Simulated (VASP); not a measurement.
# BaC2 (I4/mmm) in VASP: a series of runs

BaC2 is run at these levels: BLYP; tasks: single point, relaxation of cell and atoms.

Everything below comes from runs of VASP 6.6.1. Logs are shortened: lines on timing, memory, paths and dates and some standing lists are left out, and cuts for length are marked.

**1. The cell of the first run**

It takes space group I4/mmm (No. 139, tetragonal). Conventional cell: a = 4.474 Å, b = 4.474 Å, c = 7.291 Å, α = 90.00°, β = 90.00°, γ = 90.00°. Within 4.0 Å of Ba (site symmetry 4/mmm) lie 10 C at 3.02 to 3.23 Å. C (site symmetry 4mm) has 1 C at 1.26 Å within 1.7 Å.

**2. Single point, BLYP**

The input, INCAR:

```
SYSTEM = BaC2
PREC = Accurate
ENCUT = 520
EDIFF = 1E-6
ISMEAR = 0
SIGMA = 0.02
LREAL = .False.
LASPH = .True.
NELM = 80
ALGO = Normal
ISIF = 2
LWAVE = .False.
LCHARG = .False.
GGA = B5
ALDAX = 1.0
AGGAX = 1.0
AGGAC = 1.0
ALDAC = 0.0
NBANDS = 16
```

The input, KPOINTS:

```
Automatic mesh
0
Gamma
  8 8 8
  0 0 0
```

The input, POSCAR:

```
BaC2
1.0
   -2.2370987528      2.2370987528      3.6456682612
    2.2370987528     -2.2370987528      3.6456682612
    2.2370987528      2.2370987528     -3.6456682612
Ba C
1 2
Direct
    0.0000000000      0.0000000000      0.0000000000
    0.5863669314      0.5863669314      0.0000000000
    0.4136330686      0.4136330686      0.0000000000
```

Potentials or basis: VASP PAW PBE potentials, release 64 (Ba_sv, C).

On the command line:

```
$ cat potpaw_PBE.64/Ba_sv/POTCAR potpaw_PBE.64/C/POTCAR > POTCAR
$ mpirun -np 1 vasp_std > vasp.out
```

OUTCAR:

```text
SYSTEM = BaC2
   PREC = Accurate
   ENCUT = 520
   EDIFF = 1E-6
   ISMEAR = 0
   LREAL = .False.
   LASPH = .True.
   NELM = 80
   ISIF = 2
   GGA = B5

 ion  position               nearest neighbor table
   1  0.000  0.000  0.000-   2 3.02   3 3.02   2 3.23   3 3.23   2 3.23   2 3.23   2 3.23   3 3.23
                             3 3.23   3 3.23
   2  0.586  0.586  0.000-   3 1.26   1 3.02   1 3.23   1 3.23   1 3.23   1 3.23
   3  0.414  0.414  0.000-   2 1.26   1 3.02   1 3.23   1 3.23   1 3.23   1 3.23

  LATTYP: Found a body centered tetragonal cell.
 ALAT       =     4.4741975056
 C/A-ratio  =     1.6296411844

  Lattice vectors:

 A1 = (  -2.2370987528,   2.2370987528,   3.6456682612)
 A2 = (   2.2370987528,  -2.2370987528,   3.6456682612)
 A3 = (   2.2370987528,   2.2370987528,  -3.6456682612)

Analysis of symmetry for initial positions (statically):
=====================================================================
 Subroutine PRICEL returns:
 Original cell was already a primitive cell.

 Routine SETGRP: Setting up the symmetry group for a
 body centered tetragonal supercell.

 Subroutine GETGRP returns: Found 16 space group operations
 (whereof 16 operations were pure point group operations)
 out of a pool of 16 trial point group operations.

The static configuration has the point symmetry D_4h.

Analysis of symmetry for dynamics (positions and initial velocities):
=====================================================================
 Subroutine PRICEL returns:
 Original cell was already a primitive cell.

 Routine SETGRP: Setting up the symmetry group for a
 body centered tetragonal supercell.

 Subroutine GETGRP returns: Found 16 space group operations
 (whereof 16 operations were pure point group operations)
 out of a pool of 16 trial point group operations.

The dynamic configuration has the point symmetry D_4h.

 Subroutine INISYM returns: Found 16 space group operations
 (whereof 16 operations are pure point group operations),
 and found     1 'primitive' translations

----------------------------------------------------------------------------------------

                                     Primitive cell

  volume of cell :      72.9806

  direct lattice vectors                    reciprocal lattice vectors
    -2.237098753  2.237098753  3.645668261     0.000000000  0.223503768  0.137149067
     2.237098753 -2.237098753  3.645668261     0.223503768  0.000000000  0.137149067
     2.237098753  2.237098753 -3.645668261     0.223503768  0.223503768  0.000000000

  length of vectors
     4.827019653  4.827019653  4.827019653     0.262228528  0.262228528  0.316082060

  position of ions in fractional coordinates (direct lattice)
     0.000000000  0.000000000  0.000000000
     0.586366931  0.586366931  0.000000000
     0.413633069  0.413633069  0.000000000

  ion indices of the primitive-cell ions
   primitive index   ion index
                 1           1
                 2           2
                 3           3

----------------------------------------------------------------------------------------

 KPOINTS: Automatic mesh

Automatic generation of k-mesh.
 Grid dimensions read from file:
 generate k-points for:    8    8    8

 Generating k-lattice:

  Cartesian coordinates                     Fractional coordinates (reciprocal lattice)
     0.000000000  0.027937971  0.017143633     0.125000000  0.000000000 -0.000000000
     0.027937971  0.000000000  0.017143633     0.000000000  0.125000000 -0.000000000
     0.027937971  0.027937971  0.000000000     0.000000000  0.000000000  0.125000000

  Length of vectors
     0.032778566  0.032778566  0.039510257

  Shift w.r.t. Gamma in fractional coordinates (k-lattice)
     0.000000000  0.000000000  0.000000000

 Subroutine IBZKPT returns following result:
 ===========================================

 Found     59 irreducible k-points:

 Following reciprocal coordinates:
            Coordinates               Weight
  0.000000  0.000000  0.000000      1.000000
  0.125000  0.000000 -0.000000      8.000000
  0.250000  0.000000 -0.000000      8.000000
  0.375000  0.000000  0.000000      8.000000
  0.500000  0.000000 -0.000000      4.000000
  0.125000  0.125000 -0.000000      8.000000
[... 16 lines left out ...]
  0.250000  0.125000  0.125000     16.000000
  0.375000  0.125000  0.125000      8.000000
 [... further k-points ...]
   k-points           NKPTS =     59   k-points in BZ     NKDIM =     59   number of bands    NBANDS=     16
   number of dos      NEDOS =    301   number of ions     NIONS =      3
   total plane-waves  NPLWV =  46656
   dimension x,y,z NGX =    36 NGY =   36 NGZ =   36
   dimension x,y,z NGXF=    72 NGYF=   72 NGZF=   72
   ions per type =               1   2
   NGX,Y,Z   is equivalent  to a cutoff of  12.40, 12.40, 12.40 a.u.
   NGXF,Y,Z  is equivalent  to a cutoff of  24.80, 24.80, 24.80 a.u.
 SYSTEM =  BaC2
   PREC   = accura    normal or accurate (medium, high low for compatibility)
   ISTART =      0    job   : 0-new  1-cont  2-samecut
   ICHARG =      2    charge: 1-file 2-atom 10-const
   ISPIN  =      1    spin polarized calculation?
   LNONCOLLINEAR =      F non collinear calculations
   LSORBIT =      F    spin-orbit coupling
   LASPH  =      T    aspherical Exc in radial PAW
   ENCUT  =  520.0 eV  38.22 Ry    6.18 a.u.   8.98  8.98  8.98*2*pi/ulx,y,z
   NELM   =     80;   NELMIN=  2; NELMDL= -5     # of ELM steps
   EDIFF  = 0.1E-05   stopping-criterion for ELM
   LREAL  =      F    real-space projection
   EDIFFG = 0.1E-04   stopping-criterion for IOM
   NSW    =      0    number of steps for IOM
   IBRION =     -1    ionic relax: 0-MD 1-quasi-New 2-CG
   NFREE  =      0    steps in history (QN), initial steepest desc. (CG)
   ISIF   =      2    stress and relaxation
   ISYM   =      2    0-nonsym 1-usesym 2-fastsym
   POTIM  = 0.5000    time-step for ionic-motion
   TEBEG  =    0.0;   TEEND  =   0.0 temperature during run
   PSTRESS=    0.0 pullay stress
   NELECT =      18.0000    total number of electrons
   NUPDOWN=      -1.0000    fix difference up-down
   EMIN   =  10.00;   EMAX   =-10.00  energy-range for DOS
   EFERMI =   0.00;   METHOD = LEGACY
   ISMEAR =     0;   SIGMA  =   0.02  broadening in eV -4-tet -1-fermi 0-gaus
   EFERMI_NEDOS =   21; number of points for ismear=-14 and -15
   IALGO  =     38    algorithm
   IMIX   =      4    mixing-type and parameters
     AMIX     =   0.40;   BMIX     =  1.00
     AMIX_MAG =   1.60;   BMIX_MAG =  1.00
  volume/ion in A,a.u.               =      24.33       164.17
  Fermi-wavevector in a.u.,A,eV,Ry     =   1.026668  1.940120 14.341171  1.054046
  Thomas-Fermi vector in A             =   2.160572
   LORBIT       =      0    0 simple, 1 ext, 2 COOP (PROOUT), +10 PAW based schemes
   GGA     = B5    functional components
   LHFCALC =     F    Hartree Fock is set to
   AEXX    =    0.0000 exact exchange contribution
   IVDW    =     0    specifies the selected vdW correction
   LEPSILON=     F    determine dielectric tensor
   LRPA    =     F    only Hartree local field effects (RPA)
 non-spin polarized calculation
 Gauss-broadening in eV      SIGMA  =   0.02
  energy-cutoff  :      520.00
  volume of cell :       72.98
 maximum number of plane-waves:      1998
   NGX = 17   NGY = 17   NGZ = 17

 number of electron      18.0000001 magnetization

 Free energy of the ion-electron system (eV)
  ---------------------------------------------------
  ext. energy  EPLUGINS =         0.00000000
  ---------------------------------------------------
  free energy    TOTEN  =       -18.98913324 eV

  energy without entropy =      -18.98913324  energy(sigma->0) =      -18.98913324

 E-fermi :   0.6310     XC(G=0):  -7.8517

 val. band max:        0.4995212852   @ k =   0.5000   0.0000  -0.0000
 cond. band min:       2.3484287850   @ k =   0.5000   0.5000  -0.0000
 fundamental gap:      1.8489074998
 Fermi energy:         0.6309649641

 k-point     1 :       0.0000    0.0000    0.0000
  band No.  band energies     occupation
      1     -25.6335      2.00000
      2     -11.4032      2.00000
      3     -10.7593      2.00000
      4     -10.7593      2.00000
      5     -10.6555      2.00000
      6      -1.9285      2.00000
[... 8 lines left out ...]
     15       8.5564      0.00000
     16       9.7197      0.00000

 k-point     2 :       0.1250    0.0000   -0.0000
  band No.  band energies     occupation
      1     -25.6296      2.00000
      2     -11.5551      2.00000
      3     -10.7575      2.00000
      4     -10.6836      2.00000
      5     -10.6019      2.00000
      6      -2.1320      2.00000
[... 8 lines left out ...]
     15       8.4752      0.00000
     16       9.4740      0.00000

 k-point     3 :       0.2500    0.0000   -0.0000
  band No.  band energies     occupation
      1     -25.6202      2.00000
      2     -11.8065      2.00000
      3     -10.7532      2.00000
      4     -10.7021      2.00000
      5     -10.3859      2.00000
      6      -2.4518      2.00000
[... 8 lines left out ...]
     15       8.0418      0.00000
     16       8.8674      0.00000

 k-point     4 :       0.3750    0.0000    0.0000
  band No.  band energies     occupation
      1     -25.6108      2.00000
      2     -11.9956      2.00000
      3     -10.7487      2.00000
      4     -10.7269      2.00000
      5     -10.2249      2.00000
      6      -2.6861      2.00000
[... 8 lines left out ...]
     15       7.7239      0.00000
     16       8.2773      0.00000
[... 324 lines left out ...]
 k-point    22 :       0.1250    0.1250    0.1250
  band No.  band energies     occupation
      1     -25.6113      2.00000
      2     -11.8057      2.00000
      3     -10.8801      2.00000
      4     -10.7106      2.00000
      5     -10.3842      2.00000
      6      -2.4262      2.00000
[... 8 lines left out ...]
     15       8.3438      0.00000
     16       8.6933      0.00000

 k-point    23 :       0.2500    0.1250    0.1250
  band No.  band energies     occupation
      1     -25.6032      2.00000
      2     -11.8400      2.00000
      3     -10.9034      2.00000
      4     -10.7373      2.00000
      5     -10.4150      2.00000
      6      -2.5933      2.00000
[... 8 lines left out ...]
     15       8.3140      0.00000
     16       8.9786      0.00000

 k-point    24 :       0.3750    0.1250    0.1250
  band No.  band energies     occupation
      1     -25.5999      2.00000
      2     -11.8577      2.00000
      3     -10.8931      2.00000
      4     -10.7573      2.00000
      5     -10.4354      2.00000
      6      -2.6526      2.00000
[... 8 lines left out ...]
     15       8.1965      0.00000
     16       8.2840      0.00000

 [... further k-points ...]
[... 5 lines left out ...]
  --------------------------------------------------------------------------------------
  -------------------------------------------------------------------------------------
  Total        0.1834026      0.1834026      0.2741292      0.0000000     -0.0000000      0.0000000
  in kB        4.0263239      4.0263239      6.0180862      0.0000000     -0.0000000      0.0000000
  external PRESSURE =       4.6902447 kB  Pullay stress =       0.0000000 kB

 VOLUME and BASIS-vectors are now :
 -----------------------------------------------------------------------------
  energy-cutoff  :      520.00
  volume of cell :       72.98
      direct lattice vectors                 reciprocal lattice vectors
    -2.237098753  2.237098753  3.645668261     0.000000000  0.223503768  0.137149067
     2.237098753 -2.237098753  3.645668261     0.223503768  0.000000000  0.137149067
     2.237098753  2.237098753 -3.645668261     0.223503768  0.223503768  0.000000000

 POSITION                                       TOTAL-FORCE (eV/Angst)
 -----------------------------------------------------------------------------------
      0.00000      0.00000      0.00000        -0.000000     -0.000000      0.000000
      0.00000      0.00000      4.27540         0.000000      0.000000     -0.036264
      0.00000      0.00000      3.01594        -0.000000     -0.000000      0.036264
 -----------------------------------------------------------------------------------
    total drift:                                0.000000     -0.000000      0.000000

  FREE ENERGIE OF THE ION-ELECTRON SYSTEM (eV)
  ---------------------------------------------------
  free  energy   TOTEN  =       -18.9891332353 eV

  energy  without entropy=      -18.9891332353  energy(sigma->0) =      -18.98913324
```

Wall time 76 s (1 thread of Intel Xeon Platinum 8259CL at 2.50GHz (Skylake/Cascade Lake), shared host); peak memory 0.24 GiB.

Results:

- Free energy: -18.9891 eV
- Pressure: 0.5 GPa
- Largest force: 0.036 eV/Å
- Band gap on the k mesh: 1.85 eV, indirect (least direct gap 2.52 eV)

Forces on the atoms (eV/Å):
```
Ba   0.000  0.000  0.000
C    0.000  0.000 -0.036
C    0.000  0.000  0.036
```

Stress tensor (GPa, compression positive):
```
0.40 0.00 0.00
0.00 0.40 0.00
0.00 0.00 0.60
```

Caveat: the PAW data sets were made with another functional, which shifts forces and pressure a little; spin-orbit coupling is left out, which moves the levels of the heavy elements. A hybrid or GW would open this gap; BLYP tends to underestimate it.

**3. Relaxation of cell and atoms, BLYP**

This run uses another cell than the first one, of 23.53 Å³/atom, 0.967 times its volume.

The input, INCAR:

```
AGGAC    = 1.0          
AGGAX    = 1.0          
ALDAC    = 0.0          
ALDAX    = 1.0          
ALGO     = Normal         # electronic algorithm
EDIFF    = 1E-6           # SCF threshold, eV
EDIFFG   = -0.005         # ionic threshold
ENCUT    = 600            # plane-wave cutoff, eV
GGA      = B5             # functional
IBRION   = 2              # ionic algorithm
ISIF     = 3              # what is computed and relaxed
ISMEAR   = 0              # smearing method
LASPH    = T              # aspherical terms in the spheres
LCHARG   = F              # write CHGCAR
LREAL    = F              # projectors in reciprocal space
LWAVE    = F              # write WAVECAR
NELM     = 60             # most SCF steps
NSW      = 80             # ionic steps
PREC     = Accurate       # precision mode
SIGMA    = 0.02           # smearing width, eV
```

The input, KPOINTS:

```
k-points
0
Gamma
  8 8 8
```

The input, POSCAR:

```
BaC2
1.0
   -2.2035210000      2.2035210000      3.6344930000
    2.2035210000     -2.2035210000      3.6344930000
    2.2035210000      2.2035210000     -3.6344930000
Ba C
1 2
Direct
    0.0000000000      0.0000000000      0.0000000000
    0.5870080000      0.5870080000      0.0000000000
    0.4129920000      0.4129920000      0.0000000000
```

Potentials or basis: VASP PAW PBE potentials, release 64 (Ba_sv, C).

On the command line:

```
$ cat potpaw_PBE.64/Ba_sv/POTCAR potpaw_PBE.64/C/POTCAR > POTCAR
$ mpirun -np 1 vasp_std > vasp.out
```

Wall time 12 min (1 thread of Intel Xeon Platinum 8259CL at 2.50GHz (Skylake/Cascade Lake), shared host); peak memory 0.29 GiB.

Results (log left out):

```
Free energy                            : -18.9910 eV
Relaxed volume                         : 24.61 Å³/atom
Relaxed cell                           : a = 4.846 Å, b = 4.846 Å, c = 4.846 Å, α = 124.78°, β = 124.78°, γ = 81.90°
Space group after relaxing (to 0.05 Å) : I4/mmm (No. 139)
Energy gained by relaxing              : 6.5 meV/atom
Ionic steps                            : 22
Pressure after relaxing                : 0.0 GPa
Band gap on the k mesh                 : 1.88 eV, indirect (least direct gap 2.54 eV)
```

Step by step:
| step | energy change (eV) | largest force (eV/Å) | pressure (GPa) | volume (Å³) |
| --- | --- | --- | --- | --- |
| 1 | 0.0000 | 0.5380 | 1.30 | 70.59 |
| 2 | 0.0673 | 3.9137 | 3.80 | 72.55 |
| 3 | -0.0058 | 0.3669 | 1.79 | 71.03 |
| 4 | -0.0187 | 0.0743 | 0.25 | 73.31 |
| 5 | -0.0190 | 0.0226 | 0.00 | 73.73 |
| 6 | -0.0190 | 0.0157 | -0.03 | 73.78 |
| 7 | -0.0192 | 0.0579 | -0.01 | 73.82 |
| 8 | -0.0193 | 0.1069 | 0.02 | 73.87 |
| 9 | -0.0193 | 0.0576 | -0.01 | 73.88 |
| 10 | -0.0194 | 0.0049 | -0.06 | 73.90 |
| 11 | -0.0194 | 0.0009 | -0.06 | 73.90 |
| 12 | -0.0194 | 0.0011 | -0.07 | 73.90 |
| 13 | -0.0194 | 0.0053 | -0.03 | 73.87 |
| 14 | -0.0194 | 0.0152 | 0.00 | 73.83 |
| 15 | -0.0194 | 0.0099 | -0.01 | 73.81 |
| 16 | -0.0194 | 0.0007 | 0.01 | 73.82 |
| 17 | -0.0194 | 0.0057 | 0.01 | 73.82 |
| 18 | -0.0194 | 0.0055 | 0.00 | 73.82 |
| 19 | -0.0194 | 0.0041 | 0.00 | 73.82 |
| 20 | -0.0194 | 0.0031 | 0.00 | 73.82 |
| 21 | -0.0194 | 0.0028 | 0.00 | 73.82 |
| 22 | -0.0194 | 0.0007 | -0.01 | 73.82 |

Final structure:
```cif
data_structure
_symmetry_space_group_name_H-M 'P 1'
_symmetry_Int_Tables_number 1
_cell_length_a 4.8455
_cell_length_b 4.8455
_cell_length_c 4.8455
_cell_angle_alpha 124.782
_cell_angle_beta 124.782
_cell_angle_gamma 81.900
_cell_volume 73.82
loop_
_atom_site_label
_atom_site_type_symbol
_atom_site_fract_x
_atom_site_fract_y
_atom_site_fract_z
_atom_site_occupancy
Ba1 Ba 0.00000 0.00000 0.00000 1
C1 C 0.58604 0.58604 0.00000 1
C2 C 0.41396 0.41396 0.00000 1
```

Levels at points of the mesh, in eV from the valence-band top:
| k point | band 7 | band 8 | band 9 | band 10 | band 11 | band 12 |
| --- | --- | --- | --- | --- | --- | --- |
| (0.00, 0.00, 0.00) | -1.51 | -0.68 | -0.68 | 3.40 | 3.40 | 3.94 |
| (0.50, 0.00, 0.00) | -1.70 | -1.38 | 0.00 | 4.97 | 5.30 | 5.86 |
| (0.50, 0.50, 0.00) | -1.07 | -0.75 | -0.65 | 1.88 | 5.68 | 6.19 |
| (0.50, 0.50, 0.50) | -0.83 | -0.83 | -0.22 | 2.98 | 5.88 | 6.39 |

Caveat: the PAW data sets were made with another functional, which shifts forces and pressure a little; spin-orbit coupling is left out, which moves the levels of the heavy elements. A k mesh can miss the band edges.
